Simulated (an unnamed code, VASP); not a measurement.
# AlCuCl4: VASP beside the unnamed code, part 2 of 2

Wanted: the spread between two codes on one cell, functional and k mesh. The cell is taken from a series of runs on this material, whose earlier steps may have relaxed, scaled, displaced or heated it; both programs get it as it stands.

VASP 6.6.1 and the unnamed code.

So far: The starting structure; the unnamed code: single point, PBE0 form with 35 % exact exchange.

## 3. VASP: single point, PBE0 form with 35 % exact exchange

Level of this step: PBE0 form with an exact-exchange share of 0.35, no spin polarisation; plane waves and PAW (Al, Cu, Cl) (VASP).

The same cell, functional and mesh now go to VASP, with its own data sets.

Lines of VASP's logs that name or quote its potential files are left out.

The run reads the wave functions of an earlier VASP run, which isn't shown here.

INCAR

```
SYSTEM = AlCuCl4
PREC = Accurate
ENCUT = 400
EDIFF = 1E-06
NELM = 100
ISMEAR = 0
SIGMA = 0.01
LREAL = Auto
ALGO = Normal
LHFCALC = .TRUE.
AEXX = 0.35
GGA = PE
LASPH = .TRUE.
NBANDS = 201
PRECFOCK = Fast
LORBIT = 11
LWAVE = .FALSE.
LCHARG = .FALSE.
ISIF = 2
```

POSCAR

```
AlCuCl4
1.0
   -5.4141289029      5.4141289029      9.8779552746
    5.4141289029     -5.4141289029      9.8779552746
    5.4141289029      5.4141289029     -9.8779552746
Al Cu Cl
8 8 32
Direct
    0.3748911449      0.1248654764      0.2504890162
    0.3753109867      0.6254135968      0.7508159513
    0.8748311822      0.1248180218      0.7502491779
    0.8750608870      0.6248039259      0.2499355383
    0.3743429059      0.1249385737      0.7501122485
    0.3752984488      0.6246489289      0.2506458677
    0.8747803720      0.1251565912      0.2502224303
    0.8750259205      0.6250012773      0.7501263261
    0.9997936870      0.9999607193      0.0004924600
    0.0001815710      0.4997740246      0.4999767611
    0.5000261635      0.0001632869      0.5009801458
    0.4999214217      0.4999993563      0.9999735010
    0.2494937568      0.2501036510      0.0005311591
    0.2500939028      0.7500169723      0.5003613453
    0.7496906360      0.2502668412      0.5004790305
    0.7503782198      0.7502396583      0.0006428965
    0.0549099587      0.0726281311      0.2566782626
    0.0548262444      0.5719804146      0.7559584028
    0.5545945918      0.0725575886      0.7567792066
    0.5547063239      0.5710586094      0.2556676376
    0.3154853941      0.2992294954      0.7448782149
    0.3164760469      0.7987846795      0.2451268425
    0.8157027268      0.2992405083      0.2446292933
    0.8160367094      0.7988964493      0.7441210078
    0.3221500267      0.3048481607      0.2566025961
    0.3219740087      0.8052014298      0.7565539116
    0.8219268601      0.3047433575      0.7562629096
    0.8219310422      0.8048094952      0.2561569021
    0.1950642793      0.4510717525      0.0176661332
    0.1947507044      0.9507747675      0.5165596386
    0.6951098651      0.4510794303      0.5173740137
    0.6952527439      0.9509025802      0.0168498555
    0.4331000670      0.1772690074      0.9825623860
    0.4343899529      0.6778126695      0.4837047386
    0.9333165534      0.1777594568      0.4826893963
    0.9341702018      0.6781997134      0.9831942248
    0.4276604583      0.1838102334      0.4832282625
    0.4281980174      0.6842932651      0.9836321716
    0.9279725457      0.1839378080      0.9832747423
    0.9283252445      0.6837776797      0.4829246770
    0.2014215900      0.4455083589      0.5176973744
    0.2008177199      0.9451951607      0.0174240173
    0.7009040254      0.4451094226      0.0171257660
    0.7007839960      0.9450979554      0.5174782371
    0.0487830154      0.0656985587      0.7443710218
    0.0489786191      0.5657779664      0.2439587678
    0.5489249551      0.0658716399      0.2447611288
    0.5492899047      0.5662068350      0.7449683970
```

KPOINTS

```
Automatic mesh
0
Gamma
1 1 1
0 0 0
```

The projector-augmented-wave data sets are Al, Cu and Cl (PBE family, release 64).

Command:

```console
$ export OMP_NUM_THREADS=4
$ mpirun -np 1 vasp_gam
```

Numbers of over 12 decimals in the logs are rounded to 6 here.

Output:

```text
[banner, memory and clock lines left out]
running    1 mpi-ranks, on    1 nodes
[...]
Offloading initialized ...    1 GPUs detected
[...]
LDA part: xc-table for (Slater+PW92), standard interpolation
 found WAVECAR, reading the header
 POSCAR, INCAR and KPOINTS ok, starting setup
[...]
reading WAVECAR
 the WAVECAR file was read successfully
 initial charge from wavefunction
 entering main loop
       N       E                     dE             d eps       ncg     rms          rms(c)
DAV:   1    -0.248084365947E+03   -0.24808E+03   -0.19296E+01   684   0.389E+01    0.403E+01
DAV:   2    -0.247852392495E+03    0.23197E+00   -0.64998E+00   620   0.318E+01    0.287E+01
DAV:   3    -0.247951401776E+03   -0.99009E-01   -0.13253E+00   604   0.914E+00    0.197E+01
DAV:   4    -0.247964843058E+03   -0.13441E-01   -0.18266E-01   636   0.279E+00    0.124E+01
[...]
DAV:  10    -0.247962135381E+03    0.36411E-05   -0.19131E-05   580   0.131E-02    0.577E-01
DAV:  11    -0.247962133699E+03    0.16823E-05   -0.26849E-06   364   0.182E-02    0.329E-01
DAV:  12    -0.247962133689E+03    0.97607E-08   -0.43567E-06   396   0.820E-03
   1 F= -.24796213E+03 E0= -.24796213E+03  d E =-.665301E-22
```

Parts of OUTCAR (step 3):

```text
  Total        1.5619987      1.5725601      4.1108273      0.0296981      0.0175607      0.0228415
  in kB        2.1607624      2.1753724      5.6866380      0.0410824      0.0242922      0.0315973
  external PRESSURE =       3.3409243 kB  Pullay stress =       0.0000000 kB

 POSITION                                       TOTAL-FORCE (eV/Angst)
 -----------------------------------------------------------------------------------
      0.00251      2.70985      2.46225        -0.000838     -0.001940      0.003172
      5.41910      2.71093      2.46859         0.001306     -0.001465     -0.000050
      0.00128      8.12261      2.46356         0.002085      0.003076      0.000933
     -0.00174      2.70811     12.34675         0.001174     -0.000378     -0.000734
      2.71090      5.41151     -2.47770         0.001386     -0.000229      0.001408
      2.70704      0.00701      7.40157         0.001490      0.000820     -0.000245
     -2.70382      5.41330      7.40565        -0.001328     -0.004703     -0.002440
      2.70761      5.41495      7.40749         0.001466      0.000903     -0.000663
      0.00357      0.00176     19.74862        -0.001574     -0.002239      0.002619
      5.41180      0.00208     -0.00021         0.002160      0.000230     -0.000040
      0.00605      5.41869     -0.00781        -0.000784     -0.001565      0.001748
      5.41441      5.41356     -0.00052         0.003288      0.001555     -0.002233
      0.00618     -0.00043      4.92975        -0.004024     -0.000088      0.000957
      5.41567      0.00237      4.93650         0.000176      0.000586     -0.000771
[...]
-----------------------------------------------------------------------------------
    total drift:                                0.000956     -0.001958      0.000492

  FREE ENERGIE OF THE ION-ELECTRON SYSTEM (eV)
  ---------------------------------------------------
  free  energy   TOTEN  =      -247.9621336893 eV

  energy  without entropy=     -247.9621336893  energy(sigma->0) =     -247.96213369

[... 3 further parts left out ...]
[key lines of the parts left out:]
E-fermi :  -0.2930
```

The run ends at a pressure of 0.33 GPa, with forces up to 0.14 eV/Å.

## 4. Differences

Known differences besides the potentials themselves: exact exchange at q = 0 is treated differently, which shows on coarse meshes; VASP keeps PBE cores, the unnamed code makes them for the functional; fixed occupations in the unnamed code, narrow Gaussian smearing in VASP; the data sets hold 400 valence electrons in the unnamed code (on its PAW soft_1 files) and 336 in VASP; the cutoff is 420 eV in the unnamed code and 400 eV in VASP (PREC = Accurate, projectors in real space); VASP takes a coarser grid for exact exchange (PRECFOCK = Fast). Total energies have different zeros and are not compared.

Compared:

```csv
quantity,unnamed code,VASP,difference
gap on the k mesh (eV),6.332,6.351,-0.019
```

Forces on 9 of the 48 atoms, those with the largest forces and the largest differences (eV/Å; atoms numbered as in POSCAR):

```csv
atom,"unnamed code x, y, z","VASP x, y, z"
Cl26,"-0.114, 0.054, -0.042","-0.119, 0.056, -0.042"
Cl27,"-0.102, 0.053, -0.044","-0.107, 0.055, -0.045"
Cl28,"-0.104, 0.054, -0.042","-0.109, 0.056, -0.043"
Cl30,"0.054, 0.111, 0.041","0.056, 0.116, 0.042"
Cl34,"-0.053, -0.112, 0.044","-0.055, -0.117, 0.045"
Cl38,"-0.107, -0.055, 0.044","-0.112, -0.056, 0.045"
Cl45,"0.106, -0.055, -0.042","0.111, -0.057, -0.043"
Cl46,"0.111, -0.052, -0.042","0.116, -0.054, -0.043"
Cl48,"0.106, -0.058, -0.045","0.111, -0.060, -0.046"
```

The forces differ by 2.5 meV/Å r.m.s., which is 4.1 % of the r.m.s. force of 0.061 eV/Å (both taken over all components). A gap on the mesh is an upper bound, since the band edges may lie between its points. VASP's last cycles still show a density residual of 3e-02, so its state may not be settled.

## 5. Outcome

| Item | Value |
| --- | --- |
| r.m.s. force difference (single point, PBE0 form with 35 % exact exchange) | 2.5 meV/Å |

The r.m.s. force difference is 2.5 meV/Å (single point, PBE0 form with 35 % exact exchange), within the 12 meV/Å picked in this series as the mark of a large difference. The data sets hold unlike numbers of valence electrons (400 in the unnamed code and 336 in VASP), so part of the differences may come from the potentials. Such differences can come from data sets, numerical settings and the points named under the comparisons, not from the functional's error against experiment.

[Lines on the potential files, build, host, timing and source positions are cut from VASP's logs without a mark.]

[Logs are printed without paths, hosts, clocks, repeated set-up lines and the standing remarks that a program may print on its own settings, such as how far it seeks lower states.]

[Hosts, paths, dates, database ids (printed as entryN), source tags and the programs' standing remarks are cut or masked in the printed files.]

[VASP runs that did not converge can be left out without a line of their own.]
